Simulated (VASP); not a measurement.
# Lattice of CrO2 across functionals and dispersion corrections

How close do the usual functionals, with and without dispersion, come to the cell of CrO2? The levels: PBE, LDA, r2SCAN and PBE + D3(BJ). The start is a cell from a database of measured crystal structures.

Method: PBE, spin-polarised from a ferromagnetic start; plane waves and PAW (Cr_pv, O), in the first sound run; inputs show where later runs differ, in VASP 6.6.1.

**Measured values to reproduce.**

“Atomic multiplet and charge-transfer screening effects in 1s and 2p core-level X-ray photoelectron spectra of early 3d transition-metal oxides” (2024, arxiv:2401.13951) quotes from earlier work for CrO2, rutile (literature experimental crystal structure): lattice constant a (a of rutile cell) 4.421 Å [Literature experimental value used as calculation input; measurement temperature not …]; lattice constant c (c of rutile cell) 2.916 Å [Literature experimental value used as calculation input; measurement temperature not …].

This is a report of a sequence of runs, with most program output left out.

## (1) The starting structure

Before any relaxation, the start is as follows. Symmetry: P4_2/mnm, No. 136, tetragonal system. Conventional cell: a = 4.421 Å, b = 4.421 Å, c = 2.917 Å, α = 90.00°, β = 90.00°, γ = 90.00°. Nearest to Cr lie 6 O at 1.88 to 1.92 Å. Nearest to O lie 3 Cr at 1.88 to 1.92 Å. Farther neighbours and most contacts between anions are not listed.

Structure file:

```cif
data_structure
_symmetry_space_group_name_H-M 'P4_2/mnm'
_symmetry_Int_Tables_number 136
_cell_length_a 4.4210
_cell_length_b 4.4210
_cell_length_c 2.9170
_cell_angle_alpha 90.000
_cell_angle_beta 90.000
_cell_angle_gamma 90.000
_cell_volume 57.01
loop_
_atom_site_label
_atom_site_type_symbol
_atom_site_symmetry_multiplicity
_atom_site_Wyckoff_symbol
_atom_site_fract_x
_atom_site_fract_y
_atom_site_fract_z
_atom_site_occupancy
Cr1 Cr 2 a 0.00000 0.00000 0.00000 1
O1 O 4 f 0.30100 0.30100 0.00000 1
```

## (2) Relaxation with PBE

The start need not lie at this functional's minimum. ISIF = 3 frees volume, shape and positions, and EDIFFG sets the threshold on forces and stress at which the search stops. PBE, the usual starting point, adds the gradient of the density.

The input, INCAR:

```
SYSTEM = CrO2
PREC = Accurate
ENCUT = 560
EDIFF = 1E-06
NELM = 100
ISMEAR = -1
SIGMA = 0.05
LREAL = .FALSE.
ALGO = Normal
GGA = PE
NBANDS = 37
ISPIN = 2
MAGMOM = 3 3 0 0 0 0
LASPH = .TRUE.
LMAXMIX = 4
LORBIT = 11
LWAVE = .FALSE.
LCHARG = .FALSE.
KPAR = 2
IBRION = 2
NSW = 60
ISIF = 3
EDIFFG = -0.01
```

The input, POSCAR:

```
CrO2
1.0
    4.4210000000      0.0000000000      0.0000000000
    0.0000000000      4.4210000000      0.0000000000
    0.0000000000      0.0000000000      2.9170000000
Cr O
2 4
Direct
    0.0000000000      0.0000000000      0.0000000000
    0.5000000000      0.5000000000      0.5000000000
    0.3010000000      0.3010000000      0.0000000000
    0.1990000000      0.8010000000      0.5000000000
    0.6990000000      0.6990000000      0.0000000000
    0.8010000000      0.1990000000      0.5000000000
```

The input, KPOINTS:

```
Automatic mesh
0
Gamma
5 5 8
0 0 0
```

Potentials, in the order of the species: Cr_pv and O (PBE family, release 64).

Command:

```bash
> mpirun -np 2 vasp_std
```

Wall time 2.7 min (2 MPI ranks of Intel Xeon Platinum 8259CL at 2.50GHz (Skylake/Cascade Lake), shared host); peak memory 0.5 GiB.

The magnetic state follows from one typed start and may not be the lowest. The k-mesh is coarse for a metal. Oxides and halides of Cr are often magnetic insulators, and a metal at this level, without U or exact exchange, may be an artefact. The run keeps the 16 symmetry operations of its start, so it cannot find a distortion of lower symmetry.

Relaxation path:

| step | energy less that of the first step (eV) | largest force (eV/Å) | pressure (GPa) | volume (Å³) |
| --- | --- | --- | --- | --- |
| 1 | 0.0000 | 0.2595 | 2.97 | 57.01 |
| 2 | -0.0099 | 0.0913 | -2.73 | 58.48 |
| 3 | -0.0133 | 0.1430 | -0.84 | 57.98 |
| 4 | -0.0159 | 0.0204 | 0.21 | 57.82 |
| 5 | -0.0160 | 0.0025 | 0.03 | 57.84 |

| conventional cell, symmetrised | before | after | change |
| --- | --- | --- | --- |
| a (Å) | 4.421 | 4.448 | +0.6 % |
| b (Å) | 4.421 | 4.448 | +0.6 % |
| c (Å) | 2.917 | 2.924 | +0.2 % |
| volume (Å³/atom) | 9.50 | 9.64 | +1.4 % |

The atoms that moved most (Å, as changes of fractional coordinates times the final cell):

```csv
atom,dx,dy,dz,length
O3,0.011,0.011,0.000,0.016
O4,-0.011,0.011,0.000,0.016
O6,0.011,-0.011,0.000,0.016
O5,-0.011,-0.011,0.000,0.016
```

The relaxed structure:

```cif
data_structure
_symmetry_space_group_name_H-M 'P 1'
_symmetry_Int_Tables_number 1
_cell_length_a 4.4477
_cell_length_b 4.4477
_cell_length_c 2.9239
_cell_angle_alpha 90.000
_cell_angle_beta 90.000
_cell_angle_gamma 90.000
_cell_volume 57.84
loop_
_atom_site_label
_atom_site_type_symbol
_atom_site_fract_x
_atom_site_fract_y
_atom_site_fract_z
_atom_site_occupancy
Cr1 Cr 0.00000 0.00000 0.00000 1
Cr2 Cr 0.50000 0.50000 0.50000 1
O3 O 0.30349 0.30349 0.00000 1
O4 O 0.19651 0.80349 0.50000 1
O5 O 0.69651 0.69651 0.00000 1
O6 O 0.80349 0.19651 0.50000 1
```

Numbers from this step:

```
electrons                                         : 48
bands                                             : 37
irreducible k-points                              : 30
symmetry operations                               : 16
free energy (TOTEN)                               : -50.3603 eV
energy at zero smearing                           : -50.3535 eV
Fermi energy                                      : 5.486 eV
pressure                                          : 0.03059 GPa
moment of the cell, from the last line of the log : 4 μB
metallic                                          : yes
SCF cycles over all ionic steps                   : 46
```

Spin moment in the PAW sphere by atom:

```
atom  spin moment in the PAW sphere (μB)
 Cr1                                2.11
 Cr2                                2.11
  O3                               -0.08
  O4                               -0.08
  O5                               -0.08
  O6                               -0.08
```

It ends with a largest force of 0.002 eV/Å and a pressure of 0.03 GPa. The volume lies +1.4 % from that of the database's start. The conventional cell has a = 4.448 and c = 2.924 Å. The largest moment is 2.11 μB.

## (3) Relaxation with LDA

This step: LDA, spin-polarised from a ferromagnetic start; plane waves and PAW (Cr_pv, O) (VASP 6.6.1).

LDA, the lowest rung, knows the local density alone.

Changes to INCAR since step 2:

```diff
@@ -9,3 +9,3 @@
 ALGO = Normal
-GGA = PE
+GGA = CA
 NBANDS = 37
```

POSCAR is that of step 2.

KPOINTS is that of step 2.

Command:

```bash
> mpirun -np 2 vasp_std
```

Run time: 2.8 min. Hardware: 2 MPI ranks; peak memory 0.44 GiB; 5.4 min of CPU time.

The PAW data sets were made with PBE, though LDA sets exist; this is a small mismatch.

Relaxation path:

| step | energy less that of the first step (eV) | largest force (eV/Å) | pressure (GPa) | volume (Å³) |
| --- | --- | --- | --- | --- |
| 1 | 0.0000 | 0.3784 | -13.27 | 57.01 |
| 2 | 0.1209 | 0.4960 | 23.10 | 50.76 |
| 3 | -0.1294 | 0.1003 | -0.22 | 54.28 |
| 4 | -0.1295 | 0.0913 | 0.25 | 54.21 |
| 5 | -0.1303 | 0.0006 | 0.13 | 54.27 |
| 6 | -0.1303 | 0.0003 | 0.10 | 54.27 |

```csv
"conventional cell, symmetrised",before,after,change
a (Å),4.421,4.358,-1.4 %
b (Å),4.421,4.358,-1.4 %
c (Å),2.917,2.857,-2.0 %
volume (Å³/atom),9.50,9.05,-4.8 %
```

The atoms that moved most (Å, as changes of fractional coordinates times the final cell):

```
atom      dx      dy     dz  length
  O3   0.008   0.008  0.000   0.012
  O4  -0.008   0.008  0.000   0.012
  O6   0.008  -0.008  0.000   0.012
  O5  -0.008  -0.008  0.000   0.012
```

Final coordinates:

```
Cr O
1.0
     4.35832    0.00000    0.00000
     0.00000    4.35832    0.00000
     0.00000    0.00000    2.85725
Cr O
2 4
Direct
  0.00000 0.00000 0.00000
  0.50000 0.50000 0.50000
  0.30289 0.30289 0.00000
  0.19711 0.80289 0.50000
  0.69711 0.69711 0.00000
  0.80289 0.19711 0.50000
```

This step gave:

| Quantity | Value |
| --- | --- |
| free energy (TOTEN) | -55.8406 eV |
| energy at zero smearing | -55.8318 eV |
| Fermi energy | 6.133 eV |
| pressure | 0.1001 GPa |
| moment of the cell, from the last line of the log | 3.998 μB |
| SCF cycles over all ionic steps | 52 |

Spin moment in the PAW sphere by atom:

```
atom  spin moment in the PAW sphere (μB)
 Cr1                                1.98
 Cr2                                1.98
  O3                               -0.03
  O4                               -0.03
  O5                               -0.03
  O6                               -0.03
```

It ends at 9.046 Å³/atom, -4.8 % from the start, with 0.10 GPa left. The conventional cell has a = 4.358 and c = 2.857 Å. The largest moment is 1.98 μB.

## (4) Relaxation with r2SCAN

This step: r2SCAN, spin-polarised from a ferromagnetic start; plane waves and PAW (Cr_pv, O) (VASP 6.6.1).

r2SCAN adds the kinetic-energy density, costs more than a GGA and is run with LASPH.

Changes to INCAR since step 3:

```diff
@@ -9,3 +9,4 @@
 ALGO = Normal
-GGA = CA
+METAGGA = R2SCAN
+LASPH = .TRUE.
 NBANDS = 37
@@ -13,3 +14,2 @@
 MAGMOM = 3 3 0 0 0 0
-LASPH = .TRUE.
 LMAXMIX = 4
```

POSCAR is that of step 3.

KPOINTS is that of step 3.

Command:

```bash
> mpirun -np 2 vasp_std
```

Run time: 21 min. Hardware: 2 MPI ranks; peak memory 0.54 GiB; 37 min of CPU time.

The PAW data sets were made with PBE, which is usual practice but a small mismatch for other functionals.

Step by step:

| step | energy less that of the first step (eV) | largest force (eV/Å) | pressure (GPa) | volume (Å³) |
| --- | --- | --- | --- | --- |
| 1 | 0.0000 | 0.2421 | -1.64 | 57.01 |
| 2 | -0.0039 | 0.0397 | 2.38 | 56.22 |
| 3 | -0.0063 | 0.0693 | 0.83 | 56.51 |
| 4 | -0.0063 | 0.0765 | 0.73 | 56.53 |
| 5 | -0.0074 | 0.0159 | -0.14 | 56.74 |
| 6 | -0.0074 | 0.0028 | -0.02 | 56.71 |
| 7 | -0.0074 | 0.0046 | -0.02 | 56.71 |

```
conventional cell, symmetrised  before  after  change
                         a (Å)   4.421  4.411  -0.2 %
                         b (Å)   4.421  4.411  -0.2 %
                         c (Å)   2.917  2.915  -0.1 %
              volume (Å³/atom)    9.50   9.45  -0.5 %
```

The atoms that moved most (Å, as changes of fractional coordinates times the final cell):

```csv
atom,dx,dy,dz,length
O4,-0.008,0.008,0.000,0.011
O3,0.008,0.008,0.000,0.011
O6,0.008,-0.008,0.000,0.011
O5,-0.008,-0.008,0.000,0.011
```

The relaxed structure:

```cif
data_structure
_symmetry_space_group_name_H-M 'P 1'
_symmetry_Int_Tables_number 1
_cell_length_a 4.4106
_cell_length_b 4.4106
_cell_length_c 2.9154
_cell_angle_alpha 90.000
_cell_angle_beta 90.000
_cell_angle_gamma 90.000
_cell_volume 56.71
loop_
_atom_site_label
_atom_site_type_symbol
_atom_site_fract_x
_atom_site_fract_y
_atom_site_fract_z
_atom_site_occupancy
Cr1 Cr 0.00000 0.00000 0.00000 1
Cr2 Cr 0.50000 0.50000 0.50000 1
O3 O 0.30283 0.30283 0.00000 1
O4 O 0.19717 0.80283 0.50000 1
O5 O 0.69717 0.69717 0.00000 1
O6 O 0.80283 0.19717 0.50000 1
```

It ends at 9.452 Å³/atom, -0.5 % from the start, with -0.02 GPa left. The conventional cell has a = 4.411 and c = 2.915 Å. The largest moment is 2.36 μB.

## (5) Relaxation with PBE + D3(BJ)

This step: PBE with D3(BJ), spin-polarised from a ferromagnetic start; plane waves and PAW (Cr_pv, O) (VASP 6.6.1).

A dispersion term adds the long-range attraction that semilocal functionals lack. D3 with Becke-Johnson damping keeps a finite attraction at short range.

Changes to INCAR since step 4:

```diff
@@ -9,4 +9,4 @@
 ALGO = Normal
-METAGGA = R2SCAN
-LASPH = .TRUE.
+GGA = PE
+IVDW = 12
 NBANDS = 37
@@ -14,2 +14,3 @@
 MAGMOM = 3 3 0 0 0 0
+LASPH = .TRUE.
 LMAXMIX = 4
```

POSCAR is that of step 4.

KPOINTS is that of step 4.

Command:

```bash
> mpirun -np 2 vasp_std
```

It took 3.9 min on 2 MPI ranks; peak memory 0.53 GiB.

Step by step:

```
step  energy less that of the first step (eV)  largest force (eV/Å)  pressure (GPa)  volume (Å³)
   1                                   0.0000                0.2564           -0.30        57.01
   2                                  -0.0065                0.0092            0.82        56.87
   3                                  -0.0065                0.0176            0.76        56.87
   4                                  -0.0066                0.0114           -0.67        57.22
   5                                  -0.0070                0.0024           -0.03        57.06
```

```csv
"conventional cell, symmetrised",before,after,change
a (Å),4.421,4.425,+0.1 %
b (Å),4.421,4.425,+0.1 %
c (Å),2.917,2.914,-0.1 %
volume (Å³/atom),9.50,9.51,+0.1 %
```

The atoms that moved most (Å, as changes of fractional coordinates times the final cell):

| atom | dx | dy | dz | length |
| --- | --- | --- | --- | --- |
| O4 | -0.009 | 0.009 | 0.000 | 0.013 |
| O6 | 0.009 | -0.009 | 0.000 | 0.013 |
| O5 | -0.009 | -0.009 | 0.000 | 0.013 |
| O3 | 0.009 | 0.009 | 0.000 | 0.013 |

Final coordinates:

```xyz
6
Lattice="4.4246 0.0000 0.0000 0.0000 4.4246 0.0000 0.0000 0.0000 2.9144" Properties=species:S:1:pos:R:3 pbc="T T T"
Cr    0.0000    0.0000    0.0000
Cr    2.2123    2.2123    1.4572
O     1.3412    1.3412    0.0000
O     0.8711    3.5535    1.4572
O     3.0834    3.0834    0.0000
O     3.5535    0.8711    1.4572
```

Spin moment in the PAW sphere by atom:

```
atom  spin moment in the PAW sphere (μB)
 Cr1                                2.10
 Cr2                                2.10
  O3                               -0.07
  O4                               -0.07
  O5                               -0.07
  O6                               -0.07
```

It ends at 9.509 Å³/atom, +0.1 % from the start, with -0.03 GPa left. The conventional cell has a = 4.425 and c = 2.914 Å. The largest moment is 2.10 μB. Against plain PBE, the dispersion term moves a by -0.5 % and c by -0.3 %.

## (6) The cells as a table

This step: relaxed cells at several levels; plane waves and PAW (VASP 6.6.1).

No new run; the numbers come from the runs before.

Lengths are those of the conventional cell; cost is the wall time of each run, as given at its step, times its ranks, without the set-up around it. Results by level, by row:

| level | volume (Å³/atom) | change from the start (%) | a (Å) | c (Å) | largest site moment (μB) | cost (core minutes) |
| --- | --- | --- | --- | --- | --- | --- |
| PBE | 9.64 | 1.4 | 4.448 | 2.924 | 2.108 | 5.43 |
| LDA | 9.05 | -4.8 | 4.358 | 2.857 | 1.979 | 5.5 |
| r2SCAN | 9.45 | -0.5 | 4.411 | 2.915 | 2.359 | 41.9 |
| PBE + D3(BJ) | 9.51 | 0.1 | 4.425 | 2.914 | 2.097 | 7.77 |

## (7) Summary of results

```yaml
volume_pbe: 9.640 Å³/atom
volume_lda: 9.046 Å³/atom
volume_r2scan: 9.452 Å³/atom
volume_pbe_d3_bj: 9.509 Å³/atom
```

In words: For CrO2 the levels give volumes between 9.046 Å³/atom (LDA) and 9.640 Å³/atom (PBE), a spread of 6.6 %, while the cost of the finished runs spans a factor of 7.7. Within 1 % of experiment on every length: PBE, r2SCAN and PBE + D3(BJ). The nearest, PBE + D3(BJ), is among the cheap ones. Thermal and zero-point expansion, often some tenths of a per cent in length, bear on this order: with the measured lengths lowered by an assumed 0.4 % the nearest becomes r2SCAN. The costs hold the number of ionic steps as well as the price of the functional. Adding D3(BJ) to PBE changes the volume by -1.4 % (a by -0.5 % and c by -0.3 %). Within 0.02 Å all end in space group P4_2/mnm; the runs can't lower the symmetry of the start. The k-sampling is coarse for a metal, so the Fermi level, moments, pressures and the shape of the cell carry errors. Only the typed magnetic starts were tried, so the magnetic ground state may differ and with it the other results. The largest site moment differs between levels, from 1.98 μB (LDA) to 2.36 μB (r2SCAN); larger moments and larger volumes go together in magnets, so the two can't be judged apart. Each is a single relaxation on the plane waves of the start cell, so larger changes of volume carry a basis-set error that was not tested here.

Comparison with the measured values:

```
              quantity  measured             PBE             LDA          r2SCAN    PBE + D3(BJ)
lattice constant a (Å)     4.421  4.448 (+0.6 %)  4.358 (-1.4 %)  4.411 (-0.2 %)  4.425 (+0.1 %)
lattice constant c (Å)     2.916  2.924 (+0.3 %)  2.857 (-2.0 %)  2.915 (-0.0 %)  2.914 (-0.1 %)
```

Measured values from arxiv:2401.13951 (2024).

**Verdict.** For the lattice constant a, of the levels listed nearest comes PBE + D3(BJ) (+0.1 %) and farthest LDA (-1.4 %). For the lattice constant c, of the levels listed nearest comes r2SCAN (-0.0 %) and farthest LDA (-2.0 %). The magnetic state of these runs (an ordered one) need not be that of the sample, so the match is not graded. For lattice constants the calculation has a static lattice, without zero-point motion or thermal expansion.

[Lines on the potential files, build, host, timing and source positions are cut from VASP's logs without a mark.]

[Logs are printed without paths, hosts, clocks, repeated set-up lines and the standing remarks that a program may print on its own settings, such as how far it seeks lower states.]

[Hosts, paths, dates, database ids (printed as entryN), source tags and the programs' standing remarks are cut or masked in the printed files.]

[A measured line is paired with the nearest computed mode of its activity, which favours agreement.]

[In band tables of VASP the shares of atoms and orbitals are scaled to a sum of 1 inside the atoms' spheres.]
